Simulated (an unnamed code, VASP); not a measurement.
## In2O3 in two plane-wave programs

Aim: how closely do two programs agree when they are given the same cell, functional and k mesh? The cell is taken from a series of runs on this material, whose earlier steps may have relaxed, scaled, displaced or heated it; both programs get it as it stands.

Main program and level: unnamed code; plane waves, with VASP 6.6.1 beside it; PBE and PBE, spin-orbit coupling.

## (1) Set-up

Symmetry: R-3c, No. 167, trigonal system. Conventional cell: a = 5.487 Å, b = 5.487 Å, c = 14.510 Å, α = 90.00°, β = 90.00°, γ = 120.00°. Nearest to In lie 6 O at 2.12 to 2.26 Å. Nearest to O lie 4 In at 2.12 to 2.26 Å. Farther neighbours and most contacts between anions are not listed.

Coordinates:

```cif
data_structure
_symmetry_space_group_name_H-M 'R-3c:H'
_symmetry_Int_Tables_number 167
_cell_length_a 5.4870
_cell_length_b 5.4870
_cell_length_c 14.5100
_cell_angle_alpha 90.000
_cell_angle_beta 90.000
_cell_angle_gamma 120.000
_cell_volume 378.33
loop_
_atom_site_label
_atom_site_type_symbol
_atom_site_symmetry_multiplicity
_atom_site_Wyckoff_symbol
_atom_site_fract_x
_atom_site_fract_y
_atom_site_fract_z
_atom_site_occupancy
In1 In 12 c 0.33333 0.66667 0.02398 1
O1 O 18 e 0.29800 0.00000 0.25000 1
```

## (2) VASP: single point, PBE

A single point takes one fixed geometry, so differences don't come from the geometry; what else differs is listed under the comparison.

Lines of VASP's logs that name or quote its potential files are left out.

INCAR

```
SYSTEM = In2O3
PREC = Accurate
ENCUT = 600
EDIFF = 1E-06
NELM = 120
ISMEAR = -1
SIGMA = 0.02
LREAL = .FALSE.
ALGO = Normal
GGA = PE
NBANDS = 54
LORBIT = 11
LWAVE = .FALSE.
LCHARG = .FALSE.
ISIF = 2
LASPH = .TRUE.
GGA_COMPAT = .FALSE.
EFERMI = MIDGAP
KPAR = 2
```

POSCAR

```
In2O3
1.0
    2.7435000000      1.5839604635      4.8366666667
   -2.7435000000      1.5839604635      4.8366666667
    0.0000000000     -3.1679209270      4.8366666667
In O
4 6
Direct
    0.3573100000      0.3573100000      0.3573100000
    0.1426900000      0.1426900000      0.1426900000
    0.6426900000      0.6426900000      0.6426900000
    0.8573100000      0.8573100000      0.8573100000
    0.5480000000      0.9520000000      0.2500000000
    0.2500000000      0.5480000000      0.9520000000
    0.9520000000      0.2500000000      0.5480000000
    0.4520000000      0.0480000000      0.7500000000
    0.7500000000      0.4520000000      0.0480000000
    0.0480000000      0.7500000000      0.4520000000
```

KPOINTS

```
Automatic mesh
0
Gamma
6 6 6
0 0 0
```

The projector-augmented-wave data sets are In_d and O (PBE family, release 64).

Started as:

```console
$ mpirun -np 2 vasp_std
```

Numbers of over 12 decimals in the logs are rounded to 6 here.

What it wrote:

```text
[banner, memory and clock lines left out]
running    2 mpi-ranks, on    1 nodes
 distrk:  each k-point on    1 cores,    2 groups
 distr:  one band on    1 cores,    1 groups

 POSCAR found type information on POSCAR InO
 POSCAR found :  2 types and      10 ions
 LDA part: xc-table for (Slater+PW92), standard interpolation
 POSCAR, INCAR and KPOINTS ok, starting setup
 FFT: planning ... GRIDC
 FFT: planning ... GRID_SOFT
 FFT: planning ... GRID
 WAVECAR not read
 entering main loop
       N       E                     dE             d eps       ncg     rms          rms(c)
DAV:   1     0.134970064334E+04    0.13497E+04   -0.45115E+04  3514   0.260E+03
DAV:   2     0.219079467833E+03   -0.11306E+04   -0.10829E+04  3592   0.700E+02
DAV:   3    -0.416563409258E+02   -0.26074E+03   -0.25305E+03  3740   0.290E+02
DAV:   4    -0.648879694665E+02   -0.23232E+02   -0.23006E+02  4720   0.910E+01
DAV:   5    -0.653643132892E+02   -0.47634E+00   -0.47524E+00  4408   0.141E+01    0.231E+01
DAV:   6    -0.552060993582E+02    0.10158E+02   -0.39440E+01  5236   0.634E+01    0.186E+01
DAV:   7    -0.553607812980E+02   -0.15468E+00   -0.36491E+00  4032   0.112E+01    0.445E+00
DAV:   8    -0.553144275195E+02    0.46354E-01   -0.26972E-01  5354   0.349E+00    0.260E+00
DAV:   9    -0.553015898094E+02    0.12838E-01   -0.65860E-02  5264   0.292E+00    0.438E-01
DAV:  10    -0.553000735764E+02    0.15162E-02   -0.16307E-02  4922   0.128E+00    0.941E-02
DAV:  11    -0.553007377891E+02   -0.66421E-03   -0.21321E-03  4344   0.293E-01    0.109E-01
DAV:  12    -0.553007387720E+02   -0.98286E-06   -0.36712E-04  5336   0.167E-01    0.245E-02
DAV:  13    -0.553007403352E+02   -0.15633E-05   -0.22507E-05  4684   0.369E-02    0.776E-03
DAV:  14    -0.553007420125E+02   -0.16773E-05   -0.16620E-06  2976   0.961E-03    0.299E-03
DAV:  15    -0.553007418897E+02    0.12278E-06   -0.52624E-07  2488   0.691E-03
   1 F= -.55300742E+02 E0= -.55300742E+02  d E =-.102666E-14
```

From OUTCAR (step 2):

```text
ion  position               nearest neighbor table
   1  0.357  0.357  0.357-   9 2.12   8 2.12  10 2.12   7 2.26   6 2.26   5 2.26   2 3.11   3 3.24
                             3 3.24   3 3.24   2 3.61   2 3.61   2 3.61   4 3.99   4 3.99   4 3.99
   2  0.143  0.143  0.143-  10 2.12   8 2.12   9 2.12   7 2.26   6 2.26   5 2.26   1 3.11   4 3.24
                             4 3.24   4 3.24   1 3.61   1 3.61   1 3.61   3 3.99   3 3.99   3 3.99
   3  0.643  0.643  0.643-   6 2.12   5 2.12   7 2.12   9 2.26  10 2.26   8 2.26   4 3.11   1 3.24
                             1 3.24   1 3.24   4 3.61   4 3.61   4 3.61   2 3.99   2 3.99   2 3.99
   4  0.857  0.857  0.857-   7 2.12   5 2.12   6 2.12   9 2.26  10 2.26   8 2.26   3 3.11   2 3.24
                             2 3.24   2 3.24   3 3.61   3 3.61   3 3.61   1 3.99   1 3.99   1 3.99
   5  0.548  0.952  0.250-   3 2.12   4 2.12   1 2.26   2 2.26
   6  0.250  0.548  0.952-   3 2.12   4 2.12   1 2.26   2 2.26
   7  0.952  0.250  0.548-   4 2.12   3 2.12   1 2.26   2 2.26
   8  0.452  0.048  0.750-   1 2.12   2 2.12   3 2.26   4 2.26
   9  0.750  0.452  0.048-   1 2.12   2 2.12   3 2.26   4 2.26
  10  0.048  0.750  0.452-   2 2.12   1 2.12   3 2.26   4 2.26

  LATTYP: Found a trigonal (rhomboedric) cell.
 ALAT       =     5.7817875648
 COS(alpha) =     0.5496857780

 Subroutine GETGRP returns: Found 12 space group operations
 (whereof  6 operations were pure point group operations)

The static configuration has the point symmetry S_6 .
 The point group associated with its full space group is D_3d.

 Found     32 irreducible k-points:

   k-points           NKPTS =     32   k-points in BZ     NKDIM =     32   number of bands    NBANDS=     54

   dimension x,y,z NGX =    48 NGY =   48 NGZ =   48
   dimension x,y,z NGXF=    96 NGYF=   96 NGZF=   96

   ENCUT  =  600.0 eV  44.10 Ry    6.64 a.u.  11.55 11.55 11.55*2*pi/ulx,y,z

   NELECT =      88.0000    total number of electrons

 k-points in reciprocal lattice and weights: Automatic mesh
   0.00000000  0.00000000  0.00000000       0.005
   0.16666667 -0.00000000  0.00000000       0.028
   0.33333333 -0.00000000  0.00000000       0.028
   0.50000000 -0.00000000  0.00000000       0.014
   0.16666667  0.16666667  0.00000000       0.028
   0.33333333  0.16666667 -0.00000000       0.056
   0.50000000  0.16666667  0.00000000       0.056
  -0.33333333  0.16666667 -0.00000000       0.056
  -0.16666667  0.16666667  0.00000000       0.028
[...]
-0.33333333  0.50000000  0.33333333       0.028
   0.50000000  0.50000000  0.50000000       0.005

 average (electrostatic) potential at core
       1 -92.9919       2 -92.9919       3 -92.9919       4 -92.9919       5 -67.7354
       6 -67.7354       7 -67.7354       8 -67.7354       9 -67.7354      10 -67.7354

 E-fermi :   6.2731

 k-point     1 :       0.0000    0.0000    0.0000
  band No.  band energies     occupation
    ...
     40       5.2499      2.00000
     41       5.3569      2.00000
     42       5.3569      2.00000
     43       5.5840      2.00000
     44       5.5840      2.00000
     45       6.9212      0.00000
     46      11.2287      0.00000
     47      11.9271      0.00000
     48      12.9843      0.00000
     49      14.8457      0.00000
    ...

 k-point     2 :       0.1667   -0.0000    0.0000
  band No.  band energies     occupation
    ...
     40       5.1355      2.00000
     41       5.3584      2.00000
     42       5.4225      2.00000
     43       5.4284      2.00000
     44       5.5706      2.00000
     45       7.7989      0.00000
     46      11.5386      0.00000
     47      11.7829      0.00000
     48      12.7015      0.00000
     49      13.8223      0.00000
    ...

 k-point     3 :       0.3333   -0.0000    0.0000
  band No.  band energies     occupation
    ...
     40       4.9925      2.00000
     41       5.0196      2.00000
     42       5.0924      2.00000
     43       5.4870      2.00000
     44       5.6251      2.00000
     45       9.2266      0.00000
     46      11.5481      0.00000
     47      11.6852      0.00000
     48      11.9860      0.00000
     49      13.4894      0.00000
    ...

  Total        7.3587204      7.3587204      6.1072154      0.0000000      0.0000000      0.0000000
  in kB       93.4902191     93.4902191     77.5902425      0.0000000      0.0000000      0.0000000
  external PRESSURE =      88.1902269 kB  Pullay stress =       0.0000000 kB

  energy-cutoff  :      600.00
  volume of cell :      126.11
      direct lattice vectors                 reciprocal lattice vectors
     2.743500000  1.583960463  4.836666667     0.182248952  0.105221482  0.068917988
    -2.743500000  1.583960463  4.836666667    -0.182248952  0.105221482  0.068917988
     0.000000000 -3.167920927  4.836666667     0.000000000 -0.210442963  0.068917988

 POSITION                                       TOTAL-FORCE (eV/Angst)
 -----------------------------------------------------------------------------------
      0.00000      0.00000      5.18457        -0.000000     -0.000000      0.005407
      0.00000      0.00000      2.07043        -0.000000     -0.000000     -0.005407
      0.00000      0.00000      9.32543        -0.000000     -0.000000     -0.005407
      0.00000      0.00000     12.43957        -0.000000     -0.000000      0.005407
     -1.10837      1.58396      8.46417        -0.138849     -0.000000      0.000000
     -0.81756     -1.75186      8.46417         0.069424     -0.120246     -0.000000
      1.92594      0.16790      8.46417         0.069424      0.120246     -0.000000
      1.10837     -1.58396      6.04583         0.138849     -0.000000      0.000000
      0.81756      1.75186      6.04583        -0.069424      0.120246     -0.000000
     -1.92594     -0.16790      6.04583        -0.069424     -0.120246     -0.000000
 -----------------------------------------------------------------------------------
    total drift:                                0.000000     -0.000000      0.000000

  FREE ENERGIE OF THE ION-ELECTRON SYSTEM (eV)
  ---------------------------------------------------
  free  energy   TOTEN  =       -55.3007418897 eV

  energy  without entropy=      -55.3007418897  energy(sigma->0) =      -55.30074189

 total charge
# of ion       s       p       d       tot
------------------------------------------
    1        0.644   0.659  10.071  11.374
    2        0.644   0.659  10.071  11.374
    3        0.644   0.659  10.071  11.374
    4        0.644   0.659  10.071  11.374
    5        1.560   3.456   0.000   5.017
    6        1.560   3.456   0.000   5.017
    7        1.560   3.456   0.000   5.017
    8        1.560   3.456   0.000   5.017
    9        1.560   3.456   0.000   5.017
   10        1.560   3.456   0.000   5.017
--------------------------------------------------
tot         11.939  23.373  40.283  75.595

[... 3 further parts left out ...]
```

The run ends at a pressure of 8.82 GPa, with forces up to 0.14 eV/Å.

## (3) the unnamed code: single point, PBE

The unnamed code runs on its default PAW (the set named soft_2) files.

The same cell, functional, mesh and smearing now go to the unnamed code, which takes its cutoff from its data sets.

input.yaml

```yaml
crystal:
  lattice:
    - [2.7435, 1.5839604635, 4.8366666667]
    - [-2.7435, 1.5839604635, 4.8366666667]
    - [0.0, -3.167920927, 4.8366666667]
  atoms:
    - { symbol: In, position: [0.35731, 0.35731, 0.35731] }
    - { symbol: In, position: [0.14269, 0.14269, 0.14269] }
    - { symbol: In, position: [0.64269, 0.64269, 0.64269] }
    - { symbol: In, position: [0.85731, 0.85731, 0.85731] }
    - { symbol: O, position: [0.548, 0.952, 0.25] }
    - { symbol: O, position: [0.25, 0.548, 0.952] }
    - { symbol: O, position: [0.952, 0.25, 0.548] }
    - { symbol: O, position: [0.452, 0.048, 0.75] }
    - { symbol: O, position: [0.75, 0.452, 0.048] }
    - { symbol: O, position: [0.048, 0.75, 0.452] }
kpoints:
  mp_grid: { grid: [6, 6, 6] }
  band_path:
    path:
      - [[0.0, 0.0, 0.0], [0.5, 0.5, 0.5], [0.7618334884137, 0.2381665115863, 0.5]]
      - [[0.5000000000022, -0.2381665115892, 0.238166511587], [0.5000000000006, -2.001341993931e-12, 1.429628359453e-12], [0.0, 0.0, 0.0], [0.3690832557957, -0.3690832557957, 0.0]]
      - [[0.630916744208, -1.470000903168e-12, 0.3690832557935], [0.500000000002, -5.716709031365e-13, 0.4999999999986], [0.0, 0.0, 0.0]]
    npoints: 10
hamiltonian:
  xc: pbe
scf:
  occupations: { method: fermi_dirac, width: 0.02 }
  n_extra_bands: 7
output:
  forces: true
  stress: true
  eigenvalues: true
  write_density: true
  write_potential: true
  elf: true
  volumetric_format: npy
```

What it wrote:

```text
scf.n_extra_bands = 7 over 44 filled bands (N_el = 88.0): the run solves 51 bands
GPUs: using 1 of 1 available (devices: 1).
Engine: dft, x86_64-unknown-linux-gnu
Pseudopotentials: kind: paw
Pseudopotential: In, paw, valence charge 13, recommended cutoff 420 eV (normal), In.paw
Pseudopotential: O, paw, valence charge 6, recommended cutoff 420 eV (normal), O.paw
Functional definition: PBE
  parameter kappa = 0.804
  parameter beta = 0.066725
  exchange = pbe_x(kappa = kappa, mu = beta*pi^2/3)
  correlation = pbe_c(beta = beta)
device memory: the entry about to start is reckoned to put 2.9 GiB on a device that reports 74.9 GiB free (of which the cap on the GPU budget leaves the run 24.0 GiB)
GPU FFT provider: cuFFT
GPU libraries: cuBLAS 13.8.1, cuFFT 12.4.0, cuSOLVER 12.3.2
Crystal: 10 atoms, lattice volume = 126.109 Å³
Basis set: ecut = 420 eV, 2453 PW (Γ), exchange–correlation on 80×80×80 points (8 copies of the dense FFT grid, shifted against one another)
Bands: 51, of which v1, the nominal top of the filled ones, is band 44 counted from 1 (43 counted from 0)
Symmetry: 12 space group operations
Space group: R-3c (ITA 167), of the structure as read, at distance tolerance 5.0e-5 Å
k-points: 32 of 216
Non-local potential: In, projectors of the file, l = 0: 2, l = 1: 2, l = 2: 2, l = 3: 2
Non-local potential: O, projectors of the file, l = 0: 2, l = 1: 2, l = 2: 1
PAW form: soft (Blöchl's): semilocal exchange-correlation on the pseudo side does not see the compensation charge
PAW one-centre angular grid: In, 590 points (default); XC on 64 Gauss nodes
PAW one-centre angular grid: O, 110 points (default); XC on 64 Gauss nodes
Initial density: superposition of atomic densities (neutral atoms: chi_scale 0, normalization atom), corrected by the library's trained network
Initial wavefunctions: pseudopotential atomic-orbital guess
GPU buffer pool allocated for 64000 grid points (all kernels)
GPU transforms: local potential and band sums: pruned to the plane-wave sphere, on 40×40×40
Functional: x = pbe(κ = 0.804, μ = 0.219515), c = pbe(β = 0.066725)
SCF iter   1: F=—  HF=-25796.295090 eV  |F-HF|=—  |Δ(HF+E_count)|=         —  Δρ=9.63e-4  dr2=4.11e-4  ethr=1.77e-3  ⟨swp⟩=7.2  Hψ=6106  notcnv=0
preconditioner: auto → Resta (q_TF=auto, 2.569 Å⁻¹)  ε∞=5.1  [insulator: Δε(μ)=1.298 eV  Ē_g=15.383 eV  σ=0.020 eV  W_gap=1.00  n_scr=32 (ndim 8)  ℏωp=31.0 eV  f_vac=0.019  D(μ)=0.00/eV (n_scr^D=0)  ε∞_Penn≈5.1]
SCF iter   2: F=—  HF=-25796.295493 eV  |F-HF|=—  |Δ(HF+E_count)|=   4.03e-4  Δρ=5.17e-4  dr2=8.45e-5  ethr=4.67e-7  ⟨swp⟩=3.2  Hψ=4058  notcnv=0  defer=21
SCF iter   3: F=—  HF=-25796.296083 eV  |F-HF|=—  |Δ(HF+E_count)|=   5.90e-4  Δρ=2.00e-4  dr2=2.30e-5  ethr=9.60e-8  ⟨swp⟩=2.0  Hψ=2312  notcnv=0  defer=21
SCF iter   4: F=—  HF=-25796.296134 eV  |F-HF|=—  |Δ(HF+E_count)|=   5.06e-5  Δρ=3.31e-5  dr2=1.63e-6  ethr=2.61e-8  ⟨swp⟩=2.8  Hψ=2944  notcnv=0  defer=21
SCF iter   5: F=—  HF=-25796.296135 eV  |F-HF|=—  |Δ(HF+E_count)|=   1.18e-6  Δρ=1.06e-5  dr2=1.60e-7  ethr=1.85e-9  ⟨swp⟩=3.0  Hψ=3342  notcnv=0  defer=21
SCF iter   6: F=-25796.296135 eV  HF=-25796.296135 eV  |F-HF|=1.22e-8  |Δ(HF+E_count)|=   1.66e-7  Δρ=3.51e-6  dr2=1.56e-8  ethr=1.14e-10  ⟨swp⟩=13.8  Hψ=12770  notcnv=0
SCF 1 converged in 6 iterations: F = -25796.296135 eV  dr2 = 1.56e-8
  greatest PAW one-centre occupation: 0.990 electrons in one spin orbital (limit 2), on the In atom at site 2 (counted from 0), in its partial waves of l = 2
device memory: the entry about to start is reckoned to put 6.6 GiB on a device that reports 75.3 GiB free (of which the cap on the GPU budget leaves the run 24.0 GiB)
NSCF: frozen V_eff on 73 k-points, pencils in batches of 32, up to order 228
SCF converged after 6 iterations
Free energy (F): -25796.296135 eV
Harris-Foulkes:  -25796.296135 eV  (|F-HF|=1.22e-8)
Internal energy: -25796.296135 eV  (E = F + TS)
E sigma→0 (E₀):  -25796.296135 eV
Fermi energy:    9.674976 eV
--- Per-component energies (eV) ---
  E_band       = 41.042559
  E_kinetic    = 2036.798241
  E_local      = -5861.423583  (includes V_loc(G=0)·N_el)
  E_nonlocal   = 1775.039507
  E_hartree    = 2256.543339
  E_xc         = -1298.895958
  E_vxc        = -957.462248  (∫ρ·V_xc dr)
  E_paw        = -17593.262868  (= ΣΔE_a)
  E_vpaw       = -1465.012646  (= ΣTr[D̂ρ^β])
  E_aug_tail   = 0.014555  (compensation charges beyond the density's cutoff)
  E_ewald      = -7111.109369
  E_smearing   = -0.000000  (= −TS)
  E_closure    = -0.000000  (closes the sum)
  Σ components = -25796.296135   (vs F -25796.296135, Δ=0.00e0)
--- Forces (eV/Å), atoms counted from 1 ---
  atom   1  In     0.00000000    -0.00000000     0.02002555
  atom   2  In     0.00000000     0.00000000    -0.02002555
  atom   3  In    -0.00000000    -0.00000000    -0.02002555
  atom   4  In    -0.00000000    -0.00000000     0.02002555
  atom   5  O     -0.12589969    -0.00000000    -0.00000000
  atom   6  O      0.06294985    -0.10903233    -0.00000000
  atom   7  O      0.06294985     0.10903233    -0.00000000
  atom   8  O      0.12589969     0.00000000     0.00000000
  atom   9  O     -0.06294985     0.10903233     0.00000000
  atom  10  O     -0.06294985    -0.10903233     0.00000000
  max |Σ_I F_I| component: 4.16e-17 eV/Å
--- Stress (GPa, compression-positive) ---
        8.914221       0.000000       0.000000
        0.000000       8.914221      -0.000000
        0.000000      -0.000000       7.511306
  P = ⅓ Tr σ = 8.4466 GPa (84.466 kbar)
--- Band table (eV; the first three rows and the last of 32) ---
  k-point 0: bands = [... 40 lower, 8.7273, 8.7273, 8.9534, 8.9534, 10.2974, 14.6120, 15.3063, 16.3629, ... 3 higher]
  k-point 1: bands = [... 40 lower, 8.7291, 8.7931, 8.7987, 8.9403, 11.1737, 14.9208, 15.1624, 16.0799, ... 3 higher]
  k-point 2: bands = [... 40 lower, 8.3905, 8.4628, 8.8575, 8.9948, 12.6006, 14.9280, 15.0632, 15.3644, ... 3 higher]
  k-point 31: bands = [... 40 lower, 8.8052, 8.8052, 8.8052, 8.8052, 13.4379, 13.4379, 16.2229, 16.2229, ... 3 higher]
```

Wall time 6.2 s (1 × NVIDIA H100 80GB HBM3 (shared by up to 3 runs) with 3 threads of AMD EPYC 7R13 (Zen 3), shared host).

Reading the cycles: dr2 is the Hartree energy of the density residual (eV), the measure of convergence; HF is the Harris–Foulkes estimate of the energy, which meets the free energy F at convergence.

## (4) Differences

Known differences besides the potentials themselves: the cutoff is 420 eV in the unnamed code and 600 eV in VASP. Total energies have different zeros and are not compared.

The two programs side by side:

```csv
quantity,unnamed code,VASP,difference
pressure (GPa),8.45,8.82,-0.37
gap on the k mesh (eV),1.303,1.296,+0.006
```

Forces (eV/Å; atoms numbered as in POSCAR):

```csv
atom,"unnamed code x, y, z","VASP x, y, z"
In1,"0.000, 0.000, 0.020","0.000, 0.000, 0.005"
In2,"0.000, 0.000, -0.020","0.000, 0.000, -0.005"
In3,"0.000, 0.000, -0.020","0.000, 0.000, -0.005"
In4,"0.000, 0.000, 0.020","0.000, 0.000, 0.005"
O5,"-0.126, 0.000, 0.000","-0.139, 0.000, 0.000"
O6,"0.063, -0.109, 0.000","0.069, -0.120, 0.000"
O7,"0.063, 0.109, 0.000","0.069, 0.120, 0.000"
O8,"0.126, 0.000, 0.000","0.139, 0.000, 0.000"
O9,"-0.063, 0.109, 0.000","-0.069, 0.120, 0.000"
O10,"-0.063, -0.109, 0.000","-0.069, -0.120, 0.000"
```

The forces differ by 7.9 meV/Å r.m.s., which is 12.7 % of the r.m.s. force of 0.062 eV/Å (both taken over all components). A gap on the mesh is an upper bound, since the band edges may lie between its points.

(Part 1 of 2 ends here.)

[Lines on the potential files, build, host, timing and source positions are cut from VASP's logs without a mark.]

[Logs are printed without paths, hosts, clocks, repeated set-up lines and the standing remarks that a program may print on its own settings, such as how far it seeks lower states.]

[Hosts, paths, dates, database ids (printed as entryN), source tags and the programs' standing remarks are cut or masked in the printed files.]

[VASP runs that did not converge can be left out without a line of their own.]
